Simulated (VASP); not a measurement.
# TaGa10O18 (a cell with a defect) in VASP: a series of runs, part 2 of 2

VASP 6.6.1.

## (3) Single point, PBE, collinear spin

Contents of INCAR:

```
SYSTEM = TaGa10O18
  ALGO = Normal
  EDIFF = 1E-6
  ENCUT = 520
  GGA = PE
  GGA_COMPAT = .False.
  ISIF = 2
  ISMEAR = 0
  ISPIN = 2
  LASPH = .True.
  LCHARG = .True.
  LELF = .True.
  LMAXMIX = 4
  LORBIT = 11
  LREAL = .False.
  LVHAR = .True.
  LWAVE = .False.
  MAGMOM = 0 0 0 0 0 0 0 0 0 0 0 0 0 0 0 0 0 0.26 0.06 0.04 0.03 0 0.39 0.01 0.02 0 0.02 0.11 0
  NBANDS = 148
  NELM = 200
  NUPDOWN = 1.0
  PREC = Accurate
  SIGMA = 0.01
```

Contents of KPOINTS:

```
Automatic mesh
0
Gamma
  1 1 1
  0.25 0.25 0.25
```

Contents of POSCAR:

```
TaGa10O18
1.0
    0.0000000000      9.2496621786      0.0000000000
   -1.3977182419      0.0000000000      5.7085775531
    6.2279771498     -1.5416103631      0.0067278629
Ta Ga O
1 10 18
Direct
    0.1300194769      0.7016661469      0.6859505627
    0.2267500902      0.3101605597      0.3191515338
    0.3094955925      0.2317136485      0.8395888796
    0.0248686519      0.8044497835      0.1734495519
    0.5512817722      0.3169755928      0.3290089649
    0.6379496996      0.2003054753      0.8119425786
    0.3753369218      0.7901050337      0.2103825076
    0.7692290552      0.6724578350      0.6800574519
    0.8816558721      0.3121737180      0.3140187043
    0.9687646569      0.2117934222      0.8223222198
    0.6911958105      0.7861882609      0.1744103471
    0.1719836905      0.7473992560      0.0128707444
    0.1628371078      0.2569236158      0.9961823374
    0.2514449041      0.4282326370      0.6499980915
    0.0564358821      0.5820767292      0.3485839689
    0.0529586201      0.1170935290      0.3176574736
    0.2601029590      0.9272382984      0.6689611808
    0.4970064156      0.7374347645      0.0162662309
    0.5050991863      0.2484530241      0.9924190051
    0.6265995063      0.4201769455      0.6466444183
    0.3848430269      0.5311590312      0.3227710164
    0.3886938923      0.1033738489      0.3412016379
    0.6262859967      0.9011911934      0.6366346888
    0.8316050781      0.7446901071      0.0037564374
    0.8322304945      0.2573728682      0.9939002975
    0.9442610996      0.4372046912      0.6526295863
    0.7295696515      0.5576730801      0.3429211865
    0.7218454793      0.1014559833      0.3224205861
    0.9501103271      0.8890955035      0.6842722210
```

Potentials or basis: VASP PAW PBE potentials, release 64 (Ta_pv, Ga_d, O).

Launch:

```sh
$ cat potpaw_PBE.64/Ta_pv/POTCAR potpaw_PBE.64/Ga_d/POTCAR potpaw_PBE.64/O/POTCAR > POTCAR
$ mpirun -np 1 vasp_std > vasp.out
```

OUTCAR:

```text
SYSTEM = TaGa10O18
   EDIFF = 1E-6
   ENCUT = 520
   GGA = PE
   ISIF = 2
   ISMEAR = 0
   ISPIN = 2
   LASPH = .True.
   LORBIT = 11
   LREAL = .False.
   NELM = 200
   NUPDOWN = 1.0
   PREC = Accurate

 ion  position               nearest neighbor table
   1  0.130  0.702  0.686-  17 1.83  14 1.96  12 1.99  29 1.99  15 2.06  26 2.25   2 3.19
   2  0.227  0.310  0.319-  22 1.93  21 1.95  13 1.96  16 1.96  14 2.03  15 2.25   1 3.19
   3  0.309  0.232  0.840-  19 1.83  14 1.85  13 1.86  17 1.86
   4  0.025  0.804  0.173-  24 1.84  16 1.84  12 1.88  15 1.89
   5  0.551  0.317  0.329-  20 1.94  22 1.99  21 1.99  28 2.03  19 2.04  27 2.14
   6  0.638  0.200  0.812-  20 1.84  23 1.84  19 1.86  25 1.88
   7  0.375  0.790  0.210-  21 1.82  22 1.83  18 1.85  12 1.98
   8  0.769  0.672  0.680-  23 1.90  20 1.92  24 1.96  27 2.05  29 2.09  26 2.14
   9  0.882  0.312  0.314-  25 1.94  28 1.95  16 1.95  27 2.02  26 2.06  15 2.20
  10  0.969  0.212  0.822-  25 1.85  13 1.85  26 1.88  29 1.89
  11  0.691  0.786  0.174-  18 1.82  28 1.86  24 1.87  27 1.89
  12  0.172  0.747  0.013-   4 1.88   7 1.98   1 1.99
  13  0.163  0.257  0.996-  10 1.85   3 1.86   2 1.96
  14  0.251  0.428  0.650-   3 1.85   1 1.96   2 2.03
  15  0.056  0.582  0.349-   4 1.89   1 2.06   9 2.20   2 2.25
  16  0.053  0.117  0.318-   4 1.84   9 1.95   2 1.96
  17  0.260  0.927  0.669-   1 1.83   3 1.86
  18  0.497  0.737  0.016-  11 1.82   7 1.85
  19  0.505  0.248  0.992-   3 1.83   6 1.86   5 2.04
  20  0.627  0.420  0.647-   6 1.84   8 1.92   5 1.94
  21  0.385  0.531  0.323-   7 1.82   2 1.95   5 1.99
  22  0.389  0.103  0.341-   7 1.83   2 1.93   5 1.99
  23  0.626  0.901  0.637-   6 1.84   8 1.90
  24  0.832  0.745  0.004-   4 1.84  11 1.87   8 1.96
  25  0.832  0.257  0.994-  10 1.85   6 1.88   9 1.94
  26  0.944  0.437  0.653-  10 1.88   9 2.06   8 2.14   1 2.25
  27  0.730  0.558  0.343-  11 1.89   9 2.02   8 2.05   5 2.14
  28  0.722  0.101  0.322-  11 1.86   9 1.95   5 2.03
  29  0.950  0.889  0.684-  10 1.89   1 1.99   8 2.09

  LATTYP: Found a triclinic cell.
 ALAT       =     5.8771995001
 B/A-ratio  =     1.6412011400
 C/A-ratio  =     2.7541529841
 COS(alpha) =     0.0064926566
 COS(beta)  =     0.5439765010
 COS(gamma) =     0.7621873503

  Lattice vectors:

 A1 = (   1.3977182419,   0.0000000000,  -5.7085775531)
 A2 = (   7.6256953917,  -1.5416103631,  -5.7018496902)
 A3 = (  -9.6605178158,  -6.1664414524, -11.4306108320)

Analysis of symmetry for initial positions (statically):
=====================================================================
 Subroutine PRICEL returns:
 Original cell was already a primitive cell.

 Routine SETGRP: Setting up the symmetry group for a
 triclinic supercell.

 Subroutine GETGRP returns: Found  1 space group operations
 (whereof  1 operations were pure point group operations)
 out of a pool of  2 trial point group operations.

The static configuration has the point symmetry C_1 .

Analysis of symmetry for dynamics (positions and initial velocities):
=====================================================================
 Subroutine PRICEL returns:
 Original cell was already a primitive cell.

 Routine SETGRP: Setting up the symmetry group for a
 triclinic supercell.

 Subroutine GETGRP returns: Found  1 space group operations
 (whereof  1 operations were pure point group operations)
 out of a pool of  2 trial point group operations.

The dynamic configuration has the point symmetry C_1 .

[... 155 lines left out ...]
   EMIN   =  10.00;   EMAX   =-10.00  energy-range for DOS
   EFERMI =   0.00;   METHOD = LEGACY
   ISMEAR =     0;   SIGMA  =   0.01  broadening in eV -4-tet -1-fermi 0-gaus
   EFERMI_NEDOS =   21; number of points for ismear=-14 and -15
   IALGO  =     38    algorithm
   IMIX   =      4    mixing-type and parameters
     AMIX     =   0.40;   BMIX     =  1.00
     AMIX_MAG =   1.60;   BMIX_MAG =  1.00
  volume/ion in A,a.u.               =      11.34        76.54
  Fermi-wavevector in a.u.,A,eV,Ry     =   1.492002  2.819475 30.287520  2.226070
  Thomas-Fermi vector in A             =   2.604585
   LORBIT       =     11    0 simple, 1 ext, 2 COOP (PROOUT), +10 PAW based schemes
   GGA     = PE    functional components
   LHFCALC =     F    Hartree Fock is set to
   AEXX    =    0.0000 exact exchange contribution
   IVDW    =     0    specifies the selected vdW correction
   LEPSILON=     F    determine dielectric tensor
   LRPA    =     F    only Hartree local field effects (RPA)
 spin polarized calculation
 Gauss-broadening in eV      SIGMA  =   0.01
  energy-cutoff  :      520.00
  volume of cell :      328.94
 maximum number of plane-waves:      8866
 NGX is ok and might be reduce to    70
   NGX = 35   NGY = 21   NGZ = 23

 number of electron     248.9999986 magnetization       0.9999979

 Free energy of the ion-electron system (eV)
  ---------------------------------------------------
  ext. energy  EPLUGINS =         0.00000000
  ---------------------------------------------------
  free energy    TOTEN  =      -183.06667489 eV

  energy without entropy =     -183.06667489  energy(sigma->0) =     -183.06667489

 E-fermi :   3.0785     XC(G=0): -11.1234

 val. band max:        3.0293054729   @ k =   0.2500   0.2500   0.2500
 cond. band min:       3.2417832789   @ k =   0.2500   0.2500   0.2500
 fundamental gap:      0.2124778060
 Fermi energy:         2.8764838744

 spin component 1

 k-point     1 :       0.2500    0.2500    0.2500
  band No.  band energies     occupation
      1     -31.4918      1.00000
      2     -31.4523      1.00000
      3     -31.4043      1.00000
      4     -15.4701      1.00000
      5     -15.2287      1.00000
      6     -15.0623      1.00000
[... 128 lines left out ...]
    135       9.5657      0.00000
    136       9.7793      0.00000
 Fermi energy:         3.0785449451

 spin component 2

 k-point     1 :       0.2500    0.2500    0.2500
  band No.  band energies     occupation
      1     -31.4923      1.00000
      2     -31.4526      1.00000
      3     -31.4049      1.00000
      4     -15.4585      1.00000
      5     -15.1910      1.00000
      6     -15.0421      1.00000
[... 128 lines left out ...]
    135       9.5882      0.00000
    136       9.8041      0.00000
 [bands above 136 left out]

------------------------ aborting loop because EDIFF is reached ----------------------------------------

  FORCE on cell =-STRESS in cart. coord.  units (eV):
  Direction    XX          YY          ZZ          XY          YZ          ZX
  --------------------------------------------------------------------------------------
  -------------------------------------------------------------------------------------
  Total        7.3872298      7.8370702      9.8774729      0.8463075     -0.3033379      0.6099490
  in kB       35.9812749     38.1723305     48.1106017      4.1221435     -1.4774798      2.9709032
  external PRESSURE =      40.7547357 kB  Pullay stress =       0.0000000 kB

 VOLUME and BASIS-vectors are now :
 -----------------------------------------------------------------------------
  energy-cutoff  :      520.00
  volume of cell :      328.94
      direct lattice vectors                 reciprocal lattice vectors
     0.000000000  9.249662179  0.000000000     0.026753887  0.108112056  0.006550563
    -1.397718242  0.000000000  5.708577553    -0.000189185  0.000000000  0.175128666
     6.227977150 -1.541610363  0.006727863     0.160523321  0.000000000  0.039303377

 POSITION                                       TOTAL-FORCE (eV/Angst)
 -----------------------------------------------------------------------------------
      3.29135      0.14517      4.01013         0.028308     -0.076956     -0.070966
      1.55415      1.60535      1.77272         0.004288     -0.014655      0.014765
      4.90507      1.56841      1.32840        -0.013756      0.023698      0.022868
     -0.04415     -0.03736      4.59343         0.015187     -0.005123     -0.010859
      1.60602      4.59197      1.81169        -0.004824      0.000629     -0.001337
      4.77679      4.64912      1.14892        -0.006771     -0.016294      0.023779
[... 21 lines left out ...]
      1.86622      6.17978      0.58134         0.026276     -0.005037     -0.009193
      3.01893      7.73332      5.08007        -0.019020     -0.054287      0.014769
 -----------------------------------------------------------------------------------
    total drift:                               -0.000810      0.000474     -0.001966

  FREE ENERGIE OF THE ION-ELECTRON SYSTEM (eV)
  ---------------------------------------------------
  free  energy   TOTEN  =      -183.0666748863 eV

  energy  without entropy=     -183.0666748863  energy(sigma->0) =     -183.06667489

 total charge

# of ion       s       p       d       tot
------------------------------------------
    1        0.364   6.348   2.131   8.844
    2        0.656   0.707  10.239  11.602
    3        0.721   0.834  10.262  11.817
    4        0.729   0.824  10.249  11.802
    5        0.653   0.682  10.222  11.556
    6        0.730   0.847  10.256  11.833
[... 21 lines left out ...]
   28        1.560   3.465   0.000   5.025
   29        1.562   3.503   0.000   5.064
--------------------------------------------------
tot         35.439  76.972 104.571 216.983

 magnetization (x)

# of ion       s       p       d       tot
------------------------------------------
    1       -0.000   0.000  -0.001  -0.001
    2       -0.000  -0.000   0.000  -0.000
    3       -0.000  -0.001   0.001  -0.000
    4       -0.000  -0.000   0.000  -0.000
    5       -0.001  -0.001  -0.000  -0.003
    6       -0.004  -0.006   0.009  -0.001
[... 21 lines left out ...]
   28        0.002   0.094   0.000   0.096
   29       -0.000   0.003   0.000   0.003
--------------------------------------------------
tot         -0.006   0.811   0.020   0.826
```

Run time: 6.6 min. Hardware: 1 thread of Oxide Virtual Turin-like, shared host; peak memory 0.52 GiB.

Results:

* Free energy: -183.0667 eV
* Pressure: 4.1 GPa
* Largest force: 0.150 eV/Å
* Net moment: 1.00 μB per cell
* Site moments: Ta -0.00; Ga -0.00, -0.01, +0.00 (each value once); O -0.00, +0.00, +0.23, +0.05, +0.03, +0.35, +0.01, +0.02, +0.10 (each value once) μB
* Valence electrons inside the program's atomic spheres: Ta 8.84; Ga 11.60, 11.82, 11.80, 11.56, 11.83, 11.81, 11.58, 11.79 (each value once); O 5.09, 5.08, 5.06, 5.05, 4.97, 4.94, 5.07, 5.04, 5.03 (each value once)

Forces in eV/Å, atoms in the order of the input:
```
Ta   0.028 -0.077 -0.071
Ga   0.004 -0.015  0.015
Ga  -0.014  0.024  0.023
Ga   0.015 -0.005 -0.011
Ga  -0.005  0.001 -0.001
Ga  -0.007 -0.016  0.024
Ga   0.016  0.009 -0.001
Ga   0.003  0.027 -0.006
Ga  -0.009  0.013  0.010
Ga  -0.003 -0.007  0.009
Ga   0.002  0.000 -0.007
O    0.022  0.003 -0.002
O    0.011 -0.005 -0.002
O    0.010  0.046 -0.053
O   -0.030 -0.002 -0.026
O    0.016  0.001 -0.001
O   -0.043  0.109  0.093
O   -0.053 -0.011 -0.012
O    0.020  0.006 -0.004
O    0.022 -0.017 -0.005
O    0.003 -0.007  0.019
O    0.022  0.000 -0.011
O   -0.033 -0.029 -0.011
O   -0.013  0.005 -0.001
O    0.010  0.001  0.001
O    0.008  0.001  0.010
O   -0.011  0.007  0.015
O    0.026 -0.005 -0.009
O   -0.019 -0.054  0.015
```

Caveat: the k points lie up to 1.10 Å⁻¹ apart, too coarse for converged energies, forces and pressures; spin-orbit coupling is left out, which moves the levels of the heavy elements; the total moment is fixed, so each spin has its own Fermi level and the state may be an excited one.

## (4) Single point, PBE, collinear spin

Contents of INCAR:

```
PREC = Accurate
ENCUT = 520
EDIFF = 1E-6
ISMEAR = 0
SIGMA = 0.01
LREAL = F
LASPH = T
NELM = 200
ALGO = Normal
ISIF = 2
LWAVE = F
LCHARG = T
ISPIN = 2
MAGMOM = 0 0 0 0 0 0 0 0 0 0 0 0 0.02 0.03 0 0.02 0.02 0.48 0.17 0.09 0.14 0.03 0.58 0.02 0.04 0.01 0.02 0.22 0.01
LORBIT = 11
NUPDOWN = 2.0
LMAXMIX = 4
GGA = PE
LELF = T
LVHAR = T
NELECT = 248.0
NBANDS = 148
GGA_COMPAT = F
```

KPOINTS is that of step 3.

Contents of POSCAR:

```
TaGa10O18
1.0
    0.0000000000      9.2496621786      0.0000000000
   -1.3977182419      0.0000000000      5.7085775531
    6.2279771498     -1.5416103631      0.0067278629
Ta Ga O
1 10 18
Direct
    0.1301516581      0.6997826263      0.6845445222
    0.2256632506      0.3080149879      0.3182966751
    0.3068830699      0.2254490734      0.8339955400
    0.0244979579      0.8016042130      0.1724184323
    0.5522595999      0.3176499146      0.3311359953
    0.6387460954      0.2078190229      0.8112718232
    0.3717015493      0.7913697438      0.2094136357
    0.7734319959      0.6735739536      0.6793160216
    0.8843572549      0.3117358760      0.3162554140
    0.9690075310      0.2106889494      0.8244137086
    0.6942390639      0.7835314588      0.1774249016
    0.1720910763      0.7450684382      0.0118768089
    0.1638646123      0.2554469483      0.9965783311
    0.2527115177      0.4262243707      0.6484169668
    0.0557865927      0.5786107415      0.3473886377
    0.0532217104      0.1143380018      0.3174386433
    0.2628863764      0.9213501751      0.6663639365
    0.4969885468      0.7456460255      0.0140774822
    0.5041498496      0.2478377413      0.9905486812
    0.6239121164      0.4308824409      0.6489422299
    0.3869121091      0.5334308174      0.3245224629
    0.3901575848      0.1043046751      0.3383718418
    0.6318606193      0.9119471959      0.6195685020
    0.8302368686      0.7469000530      0.0020822603
    0.8308738374      0.2549802565      0.9949652294
    0.9434472275      0.4357103922      0.6531888907
    0.7290205245      0.5532651448      0.3410351271
    0.7213496398      0.0986324125      0.3294528091
    0.9506128885      0.8881766422      0.6832920369
```

Launch:

```sh
$ cat potpaw_PBE.64/Ta_pv/POTCAR potpaw_PBE.64/Ga_d/POTCAR potpaw_PBE.64/O/POTCAR > POTCAR
$ mpirun -np 1 vasp_std > vasp.out
```

Run time: 5.5 min. Hardware: 1 thread of Oxide Virtual Turin-like, shared host; peak memory 0.52 GiB.

Results (log left out):

- Free energy: -186.0412 eV
- Largest force: 0.151 eV/Å
- Net moment: 2.00 μB per cell
- Site moments: Ta -0.00; Ga -0.00, -0.01, +0.00 (each value once); O +0.00, +0.02, +0.03, +0.01, +0.43, +0.15, +0.08, +0.13, +0.52, +0.20 (each value once) μB
- Valence electrons inside the program's atomic spheres: Ta 8.80; Ga 11.57, 11.80, 11.77, 11.54, 11.79, 11.78, 11.56, 11.55, 11.75 (each value once); O 5.08, 5.07, 5.05, 5.04, 4.91, 5.01, 5.02, 4.88, 5.06, 4.99 (each value once)

Forces on the atoms (eV/Å):
```
Ta   0.028 -0.061 -0.071
Ga  -0.009 -0.030  0.008
Ga  -0.017  0.006  0.018
Ga   0.013  0.016  0.001
Ga  -0.011  0.024  0.005
Ga   0.004 -0.022  0.024
Ga   0.025 -0.018 -0.001
Ga  -0.001  0.016  0.001
Ga  -0.005  0.016  0.004
Ga  -0.007  0.009  0.002
Ga   0.018  0.003 -0.007
O    0.031  0.002  0.006
O    0.001  0.006  0.005
O    0.004  0.035 -0.048
O   -0.023  0.000 -0.031
O    0.019 -0.004 -0.007
O   -0.038  0.108  0.099
O   -0.055 -0.010 -0.007
O    0.010  0.004 -0.006
O    0.008 -0.016  0.002
O   -0.002  0.002  0.023
O    0.018  0.000 -0.029
O   -0.035 -0.023 -0.010
O   -0.012 -0.001 -0.004
O    0.010 -0.010  0.005
O    0.014  0.005  0.004
O   -0.007  0.000  0.002
O    0.024 -0.012 -0.013
O   -0.005 -0.046  0.027
```

Caveat: the k points lie up to 1.10 Å⁻¹ apart, too coarse for converged energies, forces and pressures; the cell carries a net charge on a neutralising background, which shifts energy and pressure; the cell is charged against a uniform background, so pressure and absolute levels hang on convention; spin-orbit coupling is left out, which moves the levels of the heavy elements; the total moment is fixed, so each spin has its own Fermi level and the state may be an excited one.
